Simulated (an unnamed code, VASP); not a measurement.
# ZnSe (Stilleite) in two plane-wave programs

Wanted: the spread between two codes on one cell, functional and k mesh. The cell is taken from a series of runs on this material, whose earlier steps may have relaxed, scaled, displaced or heated it; both programs get it as it stands.

Main program and level: unnamed code; plane waves, with VASP 6.6.1 beside it; PBE.

### 1. Set-up

Symmetry: R3m, No. 160, trigonal system. The conventional cell has a = 4.175 Å, b = 4.175 Å, c = 9.759 Å, α = 90.00°, β = 90.00°, γ = 120.00°. Nearest to Zn lie 4 Se at 2.48 to 2.53 Å. Nearest to Se lie 4 Zn at 2.48 to 2.53 Å. Farther neighbours and most contacts between anions are not listed.

Structure file:

```xyz
2
Lattice="-0.0900 2.8623 2.8623 2.8623 -0.0900 2.8623 2.8623 2.8623 -0.0900" Properties=species:S:1:pos:R:3 pbc="T T T"
Zn    0.0129    0.0129    0.0129
Se    4.2130    4.2130    4.2130
```

### 2. VASP: zone-centre phonons, PBE

Second derivatives magnify differences that forces hide, and they need a tight electronic threshold.

Lines of VASP's logs that name or quote its potential files are left out.

File INCAR:

```
SYSTEM = ZnSe
PREC = Accurate
ENCUT = 500
EDIFF = 1E-08
NELM = 120
ISMEAR = 0
SIGMA = 0.01
LREAL = .FALSE.
ALGO = Normal
GGA = PE
NBANDS = 15
LORBIT = 11
LWAVE = .FALSE.
LCHARG = .FALSE.
ISIF = 2
IBRION = 8
LEPSILON = .TRUE.
LASPH = .TRUE.
GGA_COMPAT = .FALSE.
EFERMI = MIDGAP
KPAR = 2
```

File POSCAR:

```
ZnSe
1.0
   -0.0900371307      2.8622668230      2.8622668230
    2.8622668230     -0.0900371307      2.8622668230
    2.8622668230      2.8622668230     -0.0900371307
Zn Se
1 1
Direct
    0.0022820631      0.0022820631      0.0022820631
    0.7477179369      0.7477179369      0.7477179369
```

File KPOINTS:

```
Automatic mesh
0
Gamma
12 12 12
0 0 0
```

Potentials, in the order of the species: Zn and Se (PBE family, release 64).

The run is started by

```sh
mpirun -np 2 vasp_std
```

Numbers of over 12 decimals in the logs are rounded to 6 here.

What it wrote:

```text
[banner, memory and clock lines left out]
running    2 mpi-ranks, on    1 nodes
 distrk:  each k-point on    1 cores,    2 groups
 distr:  one band on    1 cores,    1 groups

 POSCAR found type information on POSCAR ZnSe
 POSCAR found :  2 types and       2 ions
 LDA part: xc-table for (Slater+PW92), standard interpolation
 POSCAR, INCAR and KPOINTS ok, starting setup
 FFT: planning ... GRIDC
 FFT: planning ... GRID_SOFT
 FFT: planning ... GRID
 WAVECAR not read
 entering main loop
       N       E                     dE             d eps       ncg     rms          rms(c)
DAV:   1     0.855736959494E+02    0.85574E+02   -0.86167E+03  5670   0.130E+03
DAV:   2    -0.683409389019E+00   -0.86257E+02   -0.81340E+02  6335   0.252E+02
DAV:   3    -0.625508357954E+01   -0.55717E+01   -0.55484E+01  6930   0.638E+01
DAV:   4    -0.630233098495E+01   -0.47247E-01   -0.47241E-01  6804   0.634E+00
DAV:   5    -0.630257334267E+01   -0.24236E-03   -0.24236E-03  7280   0.410E-01    0.417E+00
DAV:   6    -0.602311894431E+01    0.27945E+00   -0.57836E-01  8411   0.238E+01    0.322E+00
DAV:   7    -0.600564315266E+01    0.17476E-01   -0.15397E-01  6468   0.358E+00    0.137E+00
DAV:   8    -0.600556290050E+01    0.80252E-04   -0.43854E-03  6769   0.593E-01    0.416E-01
DAV:   9    -0.600585740674E+01   -0.29451E-03   -0.10198E-03  6713   0.246E-01    0.689E-02
DAV:  10    -0.600595152087E+01   -0.94114E-04   -0.12225E-04  7098   0.901E-02    0.150E-02
DAV:  11    -0.600596472143E+01   -0.13201E-04   -0.24978E-05  6482   0.394E-02    0.505E-03
DAV:  12    -0.600596602082E+01   -0.12994E-05   -0.28382E-06  7224   0.167E-02    0.348E-03
DAV:  13    -0.600596612192E+01   -0.10110E-06   -0.70193E-07  6398   0.823E-03    0.890E-04
DAV:  14    -0.600596617735E+01   -0.55429E-07   -0.49320E-08  7464   0.376E-03    0.280E-04
DAV:  15    -0.600596618417E+01   -0.68192E-08   -0.86408E-09  5096   0.181E-03
   1 F= -.60059662E+01 E0= -.60059662E+01  d E =0.000000E+00
 Linear response reoptimize wavefunctions to high precision
DAV:   1    -0.600596619115E+01   -0.69858E-08   -0.17283E-09  6648   0.322E-04
DAV:   2    -0.600596619116E+01   -0.31832E-11   -0.28243E-11  3451   0.429E-05
 Linear response G [H, r] |phi>, progress :
  Direction:   1
       N       E                     dE             d eps       ncg     rms
RMM:   1    -0.511964480174E+02   -0.51196E+02    0.16185E+02  9290   0.655E+01
RMM:   2    -0.525769277888E+02   -0.13805E+01   -0.84586E+00  9764   0.206E+01
RMM:   3    -0.527022243415E+02   -0.12530E+00   -0.24057E-01 10088   0.401E+00
RMM:   4    -0.527138993995E+02   -0.11675E-01   -0.19578E-02 10793   0.792E-01
RMM:   5    -0.527139518148E+02   -0.52415E-04   -0.12918E-03 10832   0.202E-01
RMM:   6    -0.527139849739E+02   -0.33159E-04   -0.20229E-04 11067   0.550E-02
RMM:   7    -0.527139829705E+02    0.20035E-05   -0.34118E-05 10924   0.173E-02
RMM:   8    -0.527139816742E+02    0.12963E-05    0.78314E-06  9302   0.587E-03
RMM:   9    -0.527139809383E+02    0.73585E-06    0.75450E-05  8468   0.233E-03
RMM:  10    -0.527139808495E+02    0.88814E-07    0.76764E-05  7840   0.116E-03
RMM:  11    -0.527139808287E+02    0.20818E-07    0.81220E-05  7127   0.770E-04
RMM:  12    -0.527139810009E+02   -0.17226E-06    0.87744E-05  6620   0.640E-04
RMM:  13    -0.527139810901E+02   -0.89150E-07    0.90147E-05  5942   0.601E-04
RMM:  14    -0.527139810833E+02    0.68058E-08    0.88801E-05  5226   0.591E-04
RMM:  15    -0.527139809559E+02    0.12734E-06    0.91772E-05  4731   0.584E-04
 Linear response G [H, r] |phi>, progress :
  Direction:   2
       N       E                     dE             d eps       ncg     rms
RMM:   1    -0.538747364673E+02   -0.53875E+02    0.12519E+02  9451   0.634E+01
RMM:   2    -0.568516858955E+02   -0.29769E+01   -0.77626E+00  9665   0.191E+01
RMM:   3    -0.569363308965E+02   -0.84645E-01   -0.25403E-01 10252   0.371E+00
RMM:   4    -0.569415985377E+02   -0.52676E-02   -0.30123E-02 10833   0.722E-01
RMM:   5    -0.569406991634E+02    0.89937E-03   -0.50627E-03 10780   0.182E-01
RMM:   6    -0.569404798275E+02    0.21934E-03   -0.14990E-03 11092   0.497E-02
RMM:   7    -0.569403880831E+02    0.91744E-04   -0.46358E-04 10949   0.155E-02
RMM:   8    -0.569403572454E+02    0.30838E-04   -0.13733E-04  9377   0.532E-03
RMM:   9    -0.569403486685E+02    0.85769E-05   -0.32485E-05  8482   0.214E-03
RMM:  10    -0.569403450577E+02    0.36108E-05    0.19964E-06  7899   0.107E-03
RMM:  11    -0.569403441804E+02    0.87724E-06    0.33887E-06  7023   0.730E-04
RMM:  12    -0.569403436713E+02    0.50914E-06    0.12888E-05  6357   0.600E-04
RMM:  13    -0.569403435860E+02    0.85339E-07    0.98523E-06  5819   0.572E-04
RMM:  14    -0.569403435203E+02    0.65633E-07    0.21502E-05  5342   0.550E-04
RMM:  15    -0.569403435301E+02   -0.97337E-08    0.14299E-05  4887   0.556E-04
 Linear response G [H, r] |phi>, progress :
  Direction:   3
       N       E                     dE             d eps       ncg     rms
[...]
RMM:   2    -0.981703977736E+00   -0.10821E+00   -0.16109E-02  9958   0.702E-01
RMM:   3    -0.982164994861E+00   -0.46102E-03   -0.45204E-04  9931   0.104E-01
RMM:   4    -0.982175468811E+00   -0.10474E-04   -0.44424E-05 10217   0.217E-02
RMM:   5    -0.982175854931E+00   -0.38612E-06   -0.42530E-06 10257   0.632E-03
[...]
RMM:   6    -0.995671727654E+00   -0.22484E-02   -0.79008E-05 23234   0.533E-02    0.225E-02
RMM:   7    -0.996965001927E+00   -0.12933E-02   -0.37014E-05 24251   0.294E-02    0.325E-03
RMM:   8    -0.997200749851E+00   -0.23575E-03   -0.65406E-06 25820   0.643E-03    0.139E-03
RMM:   9    -0.997191810092E+00    0.89398E-05   -0.12657E-06 24166   0.140E-03    0.448E-04
RMM:  10    -0.997199073793E+00   -0.72637E-05   -0.78285E-07 25526   0.850E-04    0.127E-04
RMM:  11    -0.997198603466E+00    0.47033E-06   -0.17627E-07 22613   0.201E-04    0.400E-05
RMM:  12    -0.997197525567E+00    0.10779E-05   -0.92087E-08 19195   0.100E-04    0.769E-06
 change of polarisation eV/A/(eV/A) component  1 :     1.832     0.328    -0.345
 dielectric tensor                  component  1 :     7.750     1.208    -1.271
 Linear response to external field, progress :
  Direction:   2
       N       E                     dE             d eps       ncg     rms          rms(c)
RMM:   1    -0.861809450053E+00   -0.86181E+00   -0.37179E+00 21283   0.352E+00
RMM:   2    -0.968074765981E+00   -0.10627E+00   -0.17198E-02 25091   0.706E-01    0.146E+00
RMM:   3    -0.937288985210E+00    0.30786E-01   -0.26927E-02 24309   0.868E-01    0.813E-01
RMM:   4    -0.974467134614E+00   -0.37178E-01   -0.33926E-02 25018   0.970E-01    0.171E-01
RMM:   5    -0.993398121635E+00   -0.18931E-01   -0.13982E-03 24297   0.235E-01    0.354E-02
RMM:   6    -0.995669236316E+00   -0.22711E-02   -0.78264E-05 23247   0.535E-02    0.225E-02
RMM:   7    -0.996960843319E+00   -0.12916E-02   -0.21668E-05 24247   0.294E-02    0.328E-03
RMM:   8    -0.997198572113E+00   -0.23773E-03   -0.17637E-06 25825   0.645E-03    0.139E-03
RMM:   9    -0.997189834730E+00    0.87374E-05    0.56610E-07 24110   0.140E-03    0.450E-04
RMM:  10    -0.997197282836E+00   -0.74481E-05   -0.13210E-07 25560   0.857E-04    0.128E-04
RMM:  11    -0.997196885348E+00    0.39749E-06    0.33377E-08 22624   0.201E-04    0.407E-05
RMM:  12    -0.997195815202E+00    0.10701E-05    0.12532E-09 19205   0.102E-04    0.765E-06
 change of polarisation eV/A/(eV/A) component  2 :     0.222     1.832    -0.240
 dielectric tensor                  component  2 :     0.818     7.750    -0.883
 Linear response to external field, progress :
  Direction:   3
       N       E                     dE             d eps       ncg     rms          rms(c)
RMM:   1    -0.862667083126E+00   -0.86267E+00   -0.37265E+00 21253   0.352E+00
RMM:   2    -0.968031700212E+00   -0.10536E+00   -0.17048E-02 25084   0.705E-01    0.146E+00
RMM:   3    -0.937298487439E+00    0.30733E-01   -0.27066E-02 24306   0.868E-01    0.813E-01
RMM:   4    -0.974481083994E+00   -0.37183E-01   -0.34078E-02 25007   0.969E-01    0.171E-01
RMM:   5    -0.993418727004E+00   -0.18938E-01   -0.14887E-03 24306   0.235E-01    0.354E-02
RMM:   6    -0.995668491579E+00   -0.22498E-02   -0.48008E-05 23230   0.533E-02    0.225E-02
RMM:   7    -0.996963812766E+00   -0.12953E-02   -0.29847E-05 24244   0.294E-02    0.326E-03
RMM:   8    -0.997199887924E+00   -0.23608E-03   -0.36754E-06 25809   0.643E-03    0.139E-03
RMM:   9    -0.997191223638E+00    0.86643E-05   -0.50382E-07 24182   0.140E-03    0.448E-04
RMM:  10    -0.997198526904E+00   -0.73033E-05   -0.45901E-07 25532   0.850E-04    0.127E-04
RMM:  11    -0.997198065718E+00    0.46119E-06   -0.87254E-09 22567   0.201E-04    0.399E-05
RMM:  12    -0.997196998845E+00    0.10669E-05   -0.85494E-09 19192   0.101E-04    0.756E-06
 change of polarisation eV/A/(eV/A) component  3 :     0.328    -0.345     1.832
 dielectric tensor                  component  3 :     1.208    -1.272     7.750
 Linear response DOF=           2
 Linear response progress:
  Degree of freedom:   1/  2
       N       E                     dE             d eps       ncg     rms          rms(c)
RMM:   1    -0.211769577271E+00   -0.21177E+00   -0.20991E-02 19957   0.191E+00
RMM:   2    -0.210439049416E+00    0.13305E-02   -0.20463E-03 22740   0.313E-01    0.763E-02
RMM:   3    -0.210094665176E+00    0.34438E-03   -0.25815E-05 25594   0.410E-02    0.464E-02
RMM:   4    -0.209620270205E+00    0.47439E-03   -0.20679E-05 26010   0.313E-02    0.273E-03
RMM:   5    -0.209622081822E+00   -0.18116E-05    0.11682E-07 26355   0.475E-03    0.132E-03
RMM:   6    -0.209620400736E+00    0.16811E-05   -0.25898E-07 26603   0.258E-03    0.387E-04
RMM:   7    -0.209618857304E+00    0.15434E-05    0.21427E-08 27337   0.600E-04    0.172E-04
RMM:   8    -0.209619442831E+00   -0.58553E-06   -0.10728E-08 27383   0.279E-04    0.340E-05
RMM:   9    -0.209619609887E+00   -0.16706E-06   -0.18866E-09 27992   0.888E-05    0.799E-06
RMM:  10    -0.209619616671E+00   -0.67844E-08   -0.40079E-09 28566   0.282E-05    0.433E-06
 first order change of Fermi-energy   0.29013E+00
 force on displaced ion       1 direction 1 :  -4.327  -0.244  -0.244
 Born effective charge ion    1 direction 1 :   2.176  -0.055  -0.055
 Linear response progress:
  Degree of freedom:   2/  2
       N       E                     dE             d eps       ncg     rms          rms(c)
RMM:   1    -0.826541031618E-01   -0.82654E-01    0.10544E-01 34720   0.160E+00
RMM:   2    -0.822803310995E-01    0.37377E-03   -0.28046E-03 22239   0.425E-01    0.104E-01
RMM:   3    -0.824908368740E-01   -0.21051E-03   -0.12053E-04 25036   0.859E-02    0.580E-02
RMM:   4    -0.828851764098E-01   -0.39434E-03   -0.37334E-05 25131   0.447E-02    0.736E-03
RMM:   5    -0.829047180562E-01   -0.19542E-04   -0.62627E-07 25381   0.823E-03    0.400E-03
RMM:   6    -0.828965799676E-01    0.81381E-05   -0.11774E-08 25108   0.247E-03    0.130E-03
RMM:   7    -0.828957766534E-01    0.80331E-06   -0.64639E-08 24588   0.971E-04    0.168E-04
RMM:   8    -0.828976531986E-01   -0.18765E-05   -0.55131E-10 24809   0.258E-04    0.586E-05
RMM:   9    -0.828977897652E-01   -0.13657E-06    0.23533E-09 24607   0.144E-04    0.163E-05
RMM:  10    -0.828976051474E-01    0.18462E-06    0.16548E-09 26458   0.341E-05    0.879E-06
RMM:  11    -0.828976470112E-01   -0.41864E-07   -0.64879E-09 23395   0.187E-05    0.297E-06
RMM:  12    -0.828976584239E-01   -0.11413E-07   -0.68190E-10 22410   0.122E-05    0.837E-07
RMM:  13    -0.828976579048E-01    0.51913E-09   -0.24843E-09 16569   0.928E-06    0.135E-07
 first order change of Fermi-energy  -0.28963E+00
 force on displaced ion       2 direction 1 :  -4.338  -0.250  -0.250
 Born effective charge ion    2 direction 1 :  -2.182   0.055   0.055
 Born effective charges drift removed
 Linear response finished
```

Parts of OUTCAR (step 2):

```text
ion  position               nearest neighbor table
   1  0.002  0.002  0.002-   2 2.48   2 2.53   2 2.53   2 2.53
   2  0.748  0.748  0.748-   1 2.48   1 2.53   1 2.53   1 2.53

  LATTYP: Found a trigonal (rhomboedric) cell.
 ALAT       =     4.0488577916
 COS(alpha) =     0.4683117170

 Subroutine GETGRP returns: Found  6 space group operations
 (whereof  6 operations were pure point group operations)

The static configuration has the point symmetry C_3v.

 Found    189 irreducible k-points:

   k-points           NKPTS =    189   k-points in BZ     NKDIM =    189   number of bands    NBANDS=     15

   dimension x,y,z NGX =    30 NGY =   30 NGZ =   30
   dimension x,y,z NGXF=    60 NGYF=   60 NGZF=   60

   ENCUT  =  500.0 eV  36.75 Ry    6.06 a.u.   7.38  7.38  7.38*2*pi/ulx,y,z

   NELECT =      18.0000    total number of electrons

 k-points in reciprocal lattice and weights: Automatic mesh
   0.00000000  0.00000000  0.00000000       0.001
   0.08333333  0.00000000 -0.00000000       0.003
   0.16666667 -0.00000000 -0.00000000       0.003
   0.25000000  0.00000000  0.00000000       0.003
   0.33333333  0.00000000  0.00000000       0.003
   0.41666667 -0.00000000 -0.00000000       0.003
   0.50000000  0.00000000  0.00000000       0.002
   0.08333333  0.08333333 -0.00000000       0.003
   0.16666667  0.08333333  0.00000000       0.007
[...]
-0.41666667  0.50000000  0.41666667       0.003
   0.50000000  0.50000000  0.50000000       0.001

 average (electrostatic) potential at core
       1 -37.5593       2 -56.4443

  Total       -0.6021843     -0.6021843     -0.6021843      0.3277596      0.3277596      0.3277596
  in kB      -19.6454867    -19.6454867    -19.6454867     10.6927342     10.6927342     10.6927342
  external PRESSURE =     -19.6454867 kB  Pullay stress =       0.0000000 kB

  energy-cutoff  :      500.00
  volume of cell :       49.11
      direct lattice vectors                 reciprocal lattice vectors
    -0.090037131  2.862266823  2.862266823    -0.166652959  0.172065553  0.172065553
     2.862266823 -0.090037131  2.862266823     0.172065553 -0.166652959  0.172065553
     2.862266823  2.862266823 -0.090037131     0.172065553  0.172065553 -0.166652959

 POSITION                                       TOTAL-FORCE (eV/Angst)
 -----------------------------------------------------------------------------------
      0.01286      0.01286      0.01286         0.002240      0.002240      0.002240
      4.21301      4.21301      4.21301        -0.002240     -0.002240     -0.002240
 -----------------------------------------------------------------------------------
    total drift:                                0.000935      0.000935      0.000935

 MACROSCOPIC STATIC DIELECTRIC TENSOR (including local field effects in DFT)
 ------------------------------------------------------
           7.749645    -0.032071    -0.032071
          -0.032071     7.749645    -0.032071
          -0.032071    -0.032071     7.749645
 ------------------------------------------------------

 PIEZOELECTRIC TENSOR (including local field effects)  for field in x, y, z        (C/m^2)
          XX          YY          ZZ          XY          YZ          ZX
  --------------------------------------------------------------------------------
  x     0.04762    -0.04352    -0.04352     0.00338     0.73992     0.00338
  y    -0.04352     0.04762    -0.04352     0.00338     0.00338     0.73992
  z    -0.04352    -0.04352     0.04762     0.73992     0.00338     0.00338

 BORN EFFECTIVE CHARGES (including local field effects) (in |e|, cummulative output)
 ---------------------------------------------------------------------------------
 ion    1
    1     2.17915    -0.05511    -0.05511
    2    -0.05511     2.17915    -0.05511
    3    -0.05511    -0.05511     2.17915
 ion    2
    1    -2.17915     0.05511     0.05511
    2     0.05511    -2.17915     0.05511
    3     0.05511     0.05511    -2.17915

 Eigenvectors and eigenvalues of the dynamical matrix
 ----------------------------------------------------

   1 f  =    5.742123 THz    36.078821 2PiTHz  191.536599 cm-1    23.747501 meV
             X         Y         Z           dx          dy          dz
      0.012858  0.012858  0.012858    -0.426525   -0.426525   -0.426525
      4.213014  4.213014  4.213014     0.389114    0.389114    0.389114

   2 f  =    5.283288 THz    33.195879 2PiTHz  176.231527 cm-1    21.849915 meV
             X         Y         Z           dx          dy          dz
      0.012858  0.012858  0.012858    -0.582548    0.428439    0.154109
      4.213014  4.213014  4.213014     0.530487   -0.390150   -0.140337

   3 f  =    5.283288 THz    33.195879 2PiTHz  176.231527 cm-1    21.849915 meV
             X         Y         Z           dx          dy          dz
      0.012858  0.012858  0.012858     0.158384    0.425309   -0.583694
      4.213014  4.213014  4.213014    -0.144230   -0.387300    0.531530

   4 f/i=    0.001761 THz     0.011064 2PiTHz    0.058740 cm-1     0.007283 meV
             X         Y         Z           dx          dy          dz
      0.012858  0.012858  0.012858     0.061148    0.442564   -0.503712
      4.213014  4.213014  4.213014     0.067150    0.485996   -0.553146

   5 f/i=    0.001761 THz     0.011064 2PiTHz    0.058740 cm-1     0.007283 meV
             X         Y         Z           dx          dy          dz
      0.012858  0.012858  0.012858     0.546333   -0.326123   -0.220210
      4.213014  4.213014  4.213014     0.599949   -0.358128   -0.241821

   6 f/i=    0.007107 THz     0.044657 2PiTHz    0.237077 cm-1     0.029394 meV
             X         Y         Z           dx          dy          dz
      0.012858  0.012858  0.012858     0.389114    0.389114    0.389114
      4.213014  4.213014  4.213014     0.426525    0.426525    0.426525

 MACROSCOPIC STATIC DIELECTRIC TENSOR IONIC CONTRIBUTION
 ------------------------------------------------------
           4.090662    -0.411524    -0.411524
          -0.411524     4.090662    -0.411524
          -0.411524    -0.411524     4.090662
 ------------------------------------------------------

 ELASTIC MODULI CONTR FROM IONIC RELAXATION (kBar)
 Direction    XX          YY          ZZ          XY          YZ          ZX
 --------------------------------------------------------------------------------
 XX          -6.2923     -6.2879     -6.2879    -16.0442    -15.4952    -15.9869
 YY          -6.2879     -6.2923     -6.2879    -15.9869    -16.0442    -15.4952
 ZZ          -6.2879     -6.2879     -6.2923    -15.4952    -15.9869    -16.0442
 XY         -16.0442    -15.9869    -15.4952    -80.6036    -19.5546    -19.5546
 YZ         -15.4952    -16.0442    -15.9869    -19.5546    -80.6036    -19.5546
 ZX         -15.9869    -15.4952    -16.0442    -19.5546    -19.5546    -80.6036
 --------------------------------------------------------------------------------

 PIEZOELECTRIC TENSOR IONIC CONTR  for field in x, y, z        (C/m^2)
          XX          YY          ZZ          XY          YZ          ZX
  --------------------------------------------------------------------------------
  x    -0.07506    -0.07929    -0.07929    -0.00544    -0.52356    -0.05952
  y    -0.07929    -0.07506    -0.07929    -0.05952    -0.00544    -0.52356
  z    -0.07929    -0.07929    -0.07506    -0.52356    -0.05952    -0.00544
```

With a direct gap this small, the dielectric response converges slowly with the mesh, so tensor and charges are uncertain; a mesh that holds the point of the least gap tends to give too large a tensor.

[end of part 1 of 2]

[Lines on the potential files, build, host, timing and source positions are cut from VASP's logs without a mark.]

[Logs are printed without paths, hosts, clocks, repeated set-up lines and the standing remarks that a program may print on its own settings, such as how far it seeks lower states.]

[Hosts, paths, dates, database ids (printed as entryN), source tags and the programs' standing remarks are cut or masked in the printed files.]

[VASP runs that did not converge can be left out without a line of their own.]
